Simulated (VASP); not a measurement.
# ZrSiS: how numerical settings change the zone-centre modes, part 2 of 3

Aim: test the modes of ZrSiS against the numerical settings. The starting structure is a measured crystal structure from the Crystallography Open Database.

VASP 6.6.1.

### Step 2. Reference modes (continued)

Level of this step: LDA; plane waves and PAW (Zr_sv, S, Si) (VASP).

OUTCAR, selected parts (step 2):

```text
ion  position               nearest neighbor table
   1  0.500  0.000  0.729-   4 2.62   4 2.62   4 2.62   4 2.62   5 2.78   6 2.78   6 2.78   5 2.78
                             3 2.79
   2  0.000  0.500  0.271-   3 2.62   3 2.62   3 2.62   3 2.62   6 2.78   6 2.78   5 2.78   5 2.78
                             4 2.79
   3  0.500  0.000  0.380-   2 2.62   2 2.62   2 2.62   2 2.62   1 2.79
   4  0.000  0.500  0.620-   1 2.62   1 2.62   1 2.62   1 2.62   2 2.79
   5  0.500  0.500  0.000-   6 2.47   6 2.47   6 2.47   6 2.47   2 2.78   2 2.78   1 2.78   1 2.78

  LATTYP: Found a simple tetragonal cell.
 ALAT       =     3.4962769938
 C/A-ratio  =     2.2864612157

 Subroutine GETGRP returns: Found 16 space group operations
 (whereof  8 operations were pure point group operations)

The static configuration has the point symmetry D_2d.
 The point group associated with its full space group is D_4h.

 Found     45 irreducible k-points:

   k-points           NKPTS =     45   k-points in BZ     NKDIM =     45   number of bands    NBANDS=     28

   dimension x,y,z NGX =    24 NGY =   24 NGZ =   56
   dimension x,y,z NGXF=    48 NGYF=   48 NGZF=  112

   ENCUT  =  450.0 eV  33.07 Ry    5.75 a.u.   6.05  6.05 13.83*2*pi/ulx,y,z

   NELECT =      44.0000    total number of electrons

 k-points in reciprocal lattice and weights: Automatic mesh
   0.00000000  0.00000000  0.00000000       0.004
   0.12500000  0.00000000  0.00000000       0.016
   0.25000000  0.00000000  0.00000000       0.016
   0.37500000  0.00000000  0.00000000       0.016
   0.50000000  0.00000000  0.00000000       0.008
   0.12500000  0.12500000  0.00000000       0.016
   0.25000000  0.12500000  0.00000000       0.031
   0.37500000  0.12500000  0.00000000       0.031
   0.50000000  0.12500000  0.00000000       0.016
[...]
0.50000000  0.37500000  0.50000000       0.016
   0.50000000  0.50000000  0.50000000       0.004

 average (electrostatic) potential at core
       1 -73.6653       2 -73.6870       3 -82.5805       4 -82.5788       5 -80.7135
       6 -80.7135

 E-fermi :  10.2832

 k-point     1 :       0.0000    0.0000    0.0000
  band No.  band energies     occupation
    ...
     18       7.6426      2.00000
     19       7.8106      2.00000
     20       8.0851      2.00000
     21       8.0860      2.00000
     22       8.9815      2.00000
     23      10.3506      0.05660
     24      11.0454      0.00000
     25      11.4913      0.00000
     26      11.4930      0.00000
     27      11.5137      0.00000
    ...

 k-point     2 :       0.1250    0.0000    0.0000
  band No.  band energies     occupation
    ...
     18       7.6962      2.00000
     19       7.7110      2.00000
     20       8.1266      2.00000
     21       8.5073      2.00000
     22       9.0848      2.00000
     23      10.6381      0.00000
     24      11.0008      0.00000
     25      11.1243      0.00000
     26      11.7840      0.00000
     27      11.9281      0.00000
    ...

 k-point     3 :       0.2500    0.0000    0.0000
  band No.  band energies     occupation
    ...
     18       6.9777      2.00000
     19       7.9894      2.00000
     20       8.7623      2.00000
     21       8.7963      2.00000
     22       9.2432      2.00000
     23      10.8394      0.00000
     24      10.8785      0.00000
     25      11.1274      0.00000
     26      12.0312      0.00000
     27      12.5239      0.00000
    ...

  Total       -0.0320824      0.0412877      0.0038023      0.0000000      0.0000000      0.0000000
  in kB       -0.5260131      0.6769400      0.0623411      0.0000000      0.0000000      0.0000000
  external PRESSURE =       0.0710894 kB  Pullay stress =       0.0000000 kB

  energy-cutoff  :      450.00
  volume of cell :       97.72
      direct lattice vectors                 reciprocal lattice vectors
     3.496276994  0.000000000  0.000000000     0.286018528  0.000000000  0.000000000
     0.000000000  3.496276994  0.000000000     0.000000000  0.286018528  0.000000000
     0.000000000  0.000000000  7.994101746     0.000000000  0.000000000  0.125092228

 POSITION                                       TOTAL-FORCE (eV/Angst)
 -----------------------------------------------------------------------------------
      1.74814      0.00000      5.82855         0.000000      0.000000     -0.062505
      0.00000      1.74814      2.16555         0.000000      0.000000     -0.061234
      1.74814      0.00000      3.03600         0.000000      0.000000     -0.010865
      0.00000      1.74814      4.95810         0.000000      0.000000     -0.011117
      1.74814      1.74814     -0.01500         0.000000      0.000000      0.147162
      0.00000      0.00000      0.00000         0.000000      0.000000     -0.001441
 -----------------------------------------------------------------------------------
    total drift:                               -0.000000      0.000000      0.000025

  FREE ENERGIE OF THE ION-ELECTRON SYSTEM (eV)
  ---------------------------------------------------
  free  energy   TOTEN  =       -48.0618020047 eV

  energy  without entropy=      -48.0608233437  energy(sigma->0) =      -48.06131267

 Eigenvectors and eigenvalues of the dynamical matrix
 ----------------------------------------------------

   1 f  =   10.845819 THz    68.146289 2PiTHz  361.777570 cm-1    44.854682 meV
             X         Y         Z           dx          dy          dz
      1.748138  0.000000  5.828548     0.115596   -0.095930   -0.000000
      0.000000  1.748138  2.165553    -0.115596    0.095930    0.000000
      1.748138  0.000000  3.035998     0.143772   -0.119313    0.000000
      0.000000  1.748138  4.958104    -0.143772    0.119313    0.000000
      1.748138  1.748138  0.000000     0.511911    0.424824   -0.000000
      0.000000  0.000000  0.000000    -0.511911   -0.424824   -0.000000

   2 f  =   10.845819 THz    68.146289 2PiTHz  361.777570 cm-1    44.854682 meV
             X         Y         Z           dx          dy          dz
      1.748138  0.000000  5.828548     0.095930    0.115596    0.000000
      0.000000  1.748138  2.165553    -0.095930   -0.115596   -0.000000
      1.748138  0.000000  3.035998     0.119313    0.143772    0.000000
      0.000000  1.748138  4.958104    -0.119313   -0.143772    0.000000
      1.748138  1.748138  0.000000     0.424824   -0.511911   -0.000000
      0.000000  0.000000  0.000000    -0.424824    0.511911   -0.000000

   3 f  =   10.369993 THz    65.156590 2PiTHz  345.905743 cm-1    42.886827 meV
             X         Y         Z           dx          dy          dz
      1.748138  0.000000  5.828548    -0.000000    0.000000    0.362724
      0.000000  1.748138  2.165553     0.000000    0.000000    0.362724
      1.748138  0.000000  3.035998    -0.000000   -0.000000   -0.045206
      0.000000  1.748138  4.958104     0.000000    0.000000   -0.045206
      1.748138  1.748138  0.000000    -0.000000   -0.000000   -0.605300
      0.000000  0.000000  0.000000     0.000000   -0.000000   -0.605300

   4 f  =    9.786875 THz    61.492751 2PiTHz  326.455019 cm-1    40.475246 meV
             X         Y         Z           dx          dy          dz
      1.748138  0.000000  5.828548    -0.244157   -0.058209    0.000000
      0.000000  1.748138  2.165553     0.244157    0.058209   -0.000000
      1.748138  0.000000  3.035998    -0.602619   -0.143668    0.000000
      0.000000  1.748138  4.958104     0.602619    0.143668   -0.000000
      1.748138  1.748138  0.000000     0.224382   -0.053494   -0.000000
      0.000000  0.000000  0.000000    -0.224382    0.053494    0.000000

   5 f  =    9.786875 THz    61.492751 2PiTHz  326.455019 cm-1    40.475246 meV
             X         Y         Z           dx          dy          dz
      1.748138  0.000000  5.828548     0.058209   -0.244157    0.000000
      0.000000  1.748138  2.165553    -0.058209    0.244157   -0.000000
      1.748138  0.000000  3.035998     0.143668   -0.602619    0.000000
      0.000000  1.748138  4.958104    -0.143668    0.602619   -0.000000
      1.748138  1.748138  0.000000    -0.053494   -0.224382   -0.000000
      0.000000  0.000000  0.000000     0.053494    0.224382    0.000000

   6 f  =    9.284964 THz    58.339148 2PiTHz  309.713056 cm-1    38.399508 meV
             X         Y         Z           dx          dy          dz
      1.748138  0.000000  5.828548     0.000000   -0.000000   -0.000000
      0.000000  1.748138  2.165553     0.000000   -0.000000   -0.000000
      1.748138  0.000000  3.035998     0.000000    0.000000    0.000000
      0.000000  1.748138  4.958104    -0.000000   -0.000000    0.000000
      1.748138  1.748138  0.000000    -0.000000    0.000000   -0.707107
      0.000000  0.000000  0.000000     0.000000   -0.000000    0.707107

   7 f  =    8.890478 THz    55.860519 2PiTHz  296.554418 cm-1    36.768045 meV
             X         Y         Z           dx          dy          dz
      1.748138  0.000000  5.828548    -0.000000    0.000000   -0.285186
      0.000000  1.748138  2.165553    -0.000000    0.000000    0.285186
      1.748138  0.000000  3.035998     0.000000   -0.000000   -0.647046
      0.000000  1.748138  4.958104     0.000000   -0.000000    0.647046
      1.748138  1.748138  0.000000     0.000000   -0.000000   -0.000000
      0.000000  0.000000  0.000000     0.000000   -0.000000    0.000000

   8 f  =    8.830833 THz    55.485763 2PiTHz  294.564897 cm-1    36.521376 meV
             X         Y         Z           dx          dy          dz
      1.748138  0.000000  5.828548     0.345434   -0.209903   -0.000000
      0.000000  1.748138  2.165553     0.345434   -0.209903    0.000000
      1.748138  0.000000  3.035998    -0.484674    0.294513   -0.000000
      0.000000  1.748138  4.958104    -0.484674    0.294513    0.000000
      1.748138  1.748138  0.000000    -0.104558    0.063535    0.000000
      0.000000  0.000000  0.000000    -0.104558    0.063535   -0.000000

   9 f  =    8.830833 THz    55.485763 2PiTHz  294.564897 cm-1    36.521376 meV
             X         Y         Z           dx          dy          dz
      1.748138  0.000000  5.828548     0.209903    0.345434   -0.000000
      0.000000  1.748138  2.165553     0.209903    0.345434    0.000000
      1.748138  0.000000  3.035998    -0.294513   -0.484674   -0.000000
      0.000000  1.748138  4.958104    -0.294513   -0.484674    0.000000
      1.748138  1.748138  0.000000    -0.063535   -0.104558   -0.000000
      0.000000  0.000000  0.000000    -0.063535   -0.104558    0.000000

  10 f  =    8.391866 THz    52.727651 2PiTHz  279.922531 cm-1    34.705955 meV
             X         Y         Z           dx          dy          dz
      1.748138  0.000000  5.828548     0.000000   -0.000000    0.259173
      0.000000  1.748138  2.165553     0.000000   -0.000000    0.259173
      1.748138  0.000000  3.035998    -0.000000    0.000000   -0.626097
      0.000000  1.748138  4.958104    -0.000000    0.000000   -0.626097
      1.748138  1.748138  0.000000     0.000000   -0.000000    0.202068
      0.000000  0.000000  0.000000    -0.000000    0.000000    0.202068

  11 f  =    6.310609 THz    39.650723 2PiTHz  210.499245 cm-1    26.098568 meV
             X         Y         Z           dx          dy          dz
      1.748138  0.000000  5.828548     0.000000   -0.000000   -0.647046
      0.000000  1.748138  2.165553     0.000000   -0.000000    0.647046
      1.748138  0.000000  3.035998    -0.000000   -0.000000    0.285186
      0.000000  1.748138  4.958104    -0.000000    0.000000   -0.285186
      1.748138  1.748138  0.000000     0.000000    0.000000    0.000000
      0.000000  0.000000  0.000000     0.000000    0.000000   -0.000000

  12 f  =    5.931607 THz    37.269386 2PiTHz  197.857113 cm-1    24.531144 meV
             X         Y         Z           dx          dy          dz
      1.748138  0.000000  5.828548    -0.037280   -0.184154    0.000000
      0.000000  1.748138  2.165553    -0.037280   -0.184154   -0.000000
      1.748138  0.000000  3.035998    -0.053380   -0.263685   -0.000000
      0.000000  1.748138  4.958104    -0.053380   -0.263685    0.000000
      1.748138  1.748138  0.000000     0.124278    0.613900   -0.000000
      0.000000  0.000000  0.000000     0.124278    0.613900   -0.000000

  13 f  =    5.931607 THz    37.269386 2PiTHz  197.857113 cm-1    24.531144 meV
             X         Y         Z           dx          dy          dz
      1.748138  0.000000  5.828548    -0.184154    0.037280    0.000000
      0.000000  1.748138  2.165553    -0.184154    0.037280   -0.000000
      1.748138  0.000000  3.035998    -0.263685    0.053380   -0.000000
      0.000000  1.748138  4.958104    -0.263685    0.053380    0.000000
      1.748138  1.748138  0.000000     0.613900   -0.124278   -0.000000
      0.000000  0.000000  0.000000     0.613900   -0.124278   -0.000000
    [... 42 further lines ...]
      0.000000  1.748138  4.958104    -0.047646   -0.322031   -0.000000
      1.748138  1.748138  0.000000    -0.044565   -0.301208   -0.000000
      0.000000  0.000000  0.000000    -0.044565   -0.301208   -0.000000

 ELASTIC MODULI CONTR FROM IONIC RELAXATION (kBar)
 Direction    XX          YY          ZZ          XY          YZ          ZX
 --------------------------------------------------------------------------------
 XX         -71.9413    -32.2494     91.9881      0.0000      0.0000      0.0000
 YY         -32.2494    -71.9413     91.9881      0.0000      0.0000      0.0000
 ZZ          91.9881     91.9881   -406.0907      0.0000     -0.0000      0.0000
 XY           0.0000      0.0000      0.0000      0.0000      0.0000      0.0000
 YZ           0.0000      0.0000     -0.0000      0.0000   -168.4923     -0.0000
 ZX           0.0000      0.0000      0.0000      0.0000     -0.0000   -168.4923
 --------------------------------------------------------------------------------

 total charge
# of ion       s       p       d       tot
------------------------------------------
    1        2.157   5.998   1.705   9.859
    2        2.157   5.998   1.705   9.859
    3        1.326   2.438   0.000   3.764
    4        1.326   2.438   0.000   3.764
    5        0.760   0.951   0.000   1.711
    6        0.760   0.951   0.000   1.711
--------------------------------------------------
tot          8.485  18.773   3.409  30.668

[... 3 further parts left out ...]
```

The last energy, forces, stress and levels in OUTCAR belong to the last displaced cell, not to the cell of POSCAR.

Reference: the zone-centre modes are at the top Eg (3) 361.8, A2u (2) 345.9, Eg (2) 326.5, B1g 309.7 cm⁻¹, at the bottom A2u (1) 279.9, A1g (1) 210.5, Eu (1) 197.9, Eg (1) 133.7 cm⁻¹, with 2 more of the listed ones between.

### Step 3. Modes with a 4×4×2 mesh

Against step 2 the input has a 4×4×2 mesh (also changed: KPAR).

INCAR

```
SYSTEM = ZrSiS
PREC = Accurate
ENCUT = 450
EDIFF = 1E-08
NELM = 100
ISMEAR = 0
SIGMA = 0.05
LREAL = .FALSE.
ALGO = Normal
GGA = CA
NBANDS = 28
LASPH = .TRUE.
LORBIT = 11
LWAVE = .FALSE.
LCHARG = .FALSE.
KPAR = 4
IBRION = 6
NFREE = 2
POTIM = 0.015
NSW = 1
ISIF = 2
```

POSCAR

```
ZrSiS
1.0
    3.4962769938      0.0000000000      0.0000000000
    0.0000000000      3.4962769938      0.0000000000
    0.0000000000      0.0000000000      7.9941017458
Zr S Si
2 2 2
Direct
    0.5000000000      0.0000000000      0.7291061012
    0.0000000000      0.5000000000      0.2708938988
    0.5000000000      0.0000000000      0.3797797695
    0.0000000000      0.5000000000      0.6202202305
    0.5000000000      0.5000000000      0.0000000000
    0.0000000000      0.0000000000      0.0000000000
```

KPOINTS

```
Automatic mesh
0
Gamma
4 4 2
0 0 0
```

PAW data sets: Zr_sv, S and Si (LDA family, release 64).

The run is started by

```bash
mpirun -np 8 vasp_std
```

The program printed:

```text
[banner, memory and clock lines left out]
running    8 mpi-ranks, on    1 nodes
[...]
[... a notice as in an earlier step ...]

 LDA part: xc-table for (Slater(with rela. corr.)+CA(PZ))
 , standard interpolation
 POSCAR, INCAR and KPOINTS ok, starting setup
[...]
entering main loop
       N       E                     dE             d eps       ncg     rms          rms(c)
DAV:   1     0.296119189374E+03    0.29612E+03   -0.20473E+04   672   0.132E+03
DAV:   2    -0.246394811842E+02   -0.32076E+03   -0.31327E+03   800   0.355E+02
DAV:   3    -0.496714909494E+02   -0.25032E+02   -0.24851E+02  1132   0.774E+01
DAV:   4    -0.509139505817E+02   -0.12425E+01   -0.12404E+01   968   0.166E+01
[...]
DAV:  13    -0.479947579810E+02    0.41208E-06   -0.22170E-06   956   0.991E-03    0.157E-03
DAV:  14    -0.479947579827E+02   -0.17717E-08   -0.14260E-07   924   0.199E-03    0.601E-04
DAV:  15    -0.479947579824E+02    0.33288E-09   -0.13108E-08   644   0.612E-04
   1 F= -.47994758E+02 E0= -.47994758E+02  d E =-.433632E-09
[... from here on, the cycles between the ionic steps are left out ...]
   2 F= -.47993483E+02 E0= -.47993483E+02  d E =-.740353E-09
   3 F= -.47993483E+02 E0= -.47993483E+02  d E =-.741162E-09
   4 F= -.47995490E+02 E0= -.47995490E+02  d E =-.903196E-09
   5 F= -.47990433E+02 E0= -.47990433E+02  d E =-.174632E-08
   6 F= -.47993728E+02 E0= -.47993728E+02  d E =-.479671E-09
   7 F= -.47993728E+02 E0= -.47993728E+02  d E =-.479659E-09
   8 F= -.47993554E+02 E0= -.47993554E+02  d E =-.533444E-09
   9 F= -.47994093E+02 E0= -.47994093E+02  d E =-.357283E-09
  10 F= -.47993742E+02 E0= -.47993742E+02  d E =-.324645E-08
  11 F= -.47993742E+02 E0= -.47993742E+02  d E =-.324546E-08
  12 F= -.47993668E+02 E0= -.47993668E+02  d E =-.179462E-08
  13 F= -.47993668E+02 E0= -.47993668E+02  d E =-.179437E-08
 Finite differences progress:
  Degree of freedom:   6/  6
  Displacement:        2/  2
  Total:              12/ 12
```

It took 27 s on 8 MPI ranks of Intel Xeon 6975P-C (Granite Rapids), shared host; peak memory 1.8 GiB; 3.5 min of CPU time.

OUTCAR, selected parts (step 3):

```text
  Total        0.9392365      0.9862493     -1.3806530      0.0000000      0.0000000      0.0000000
  in kB       15.3994150     16.1702213    -22.6367351      0.0000000      0.0000000      0.0000000
  external PRESSURE =       2.9776337 kB  Pullay stress =       0.0000000 kB

 POSITION                                       TOTAL-FORCE (eV/Angst)
 -----------------------------------------------------------------------------------
      1.74814      0.00000      5.82855         0.000000      0.000000      0.108296
      0.00000      1.74814      2.16555         0.000000      0.000000     -0.227149
      1.74814      0.00000      3.03600         0.000000      0.000000     -0.027722
      0.00000      1.74814      4.95810         0.000000      0.000000      0.006976
      1.74814      1.74814     -0.01500         0.000000      0.000000      0.145386
      0.00000      0.00000      0.00000         0.000000      0.000000     -0.005788
 -----------------------------------------------------------------------------------
    total drift:                               -0.000000      0.000000      0.000056

  FREE ENERGIE OF THE ION-ELECTRON SYSTEM (eV)
  ---------------------------------------------------
  free  energy   TOTEN  =       -47.9936676072 eV

  energy  without entropy=      -47.9936676054  energy(sigma->0) =      -47.99366761

[... 1 part as in an earlier step ...]

[... 2 further parts left out ...]
[key lines of the parts left out:]
E-fermi :  10.0559
```

The last energy, forces and stress in OUTCAR belong to the last displaced cell, not to that of POSCAR.

With a 4×4×2 mesh the modes are at the top Eg (3) 378.7, A2u (2) 339.3 cm⁻¹, at the bottom Eu (1) 201.5, Eg (1) 135.5 cm⁻¹, with 6 more of the listed ones between; the largest shift is +16.9 cm⁻¹, in Eg (3), from the reference.

(Part 2 of 3 ends here.)

[Lines on the potential files, build, host, timing and source positions are cut from VASP's logs without a mark.]

[Logs are printed without paths, hosts, clocks, repeated set-up lines and the standing remarks that a program may print on its own settings, such as how far it seeks lower states.]

[Hosts, paths, dates, database ids (printed as entryN), source tags and the programs' standing remarks are cut or masked in the printed files.]
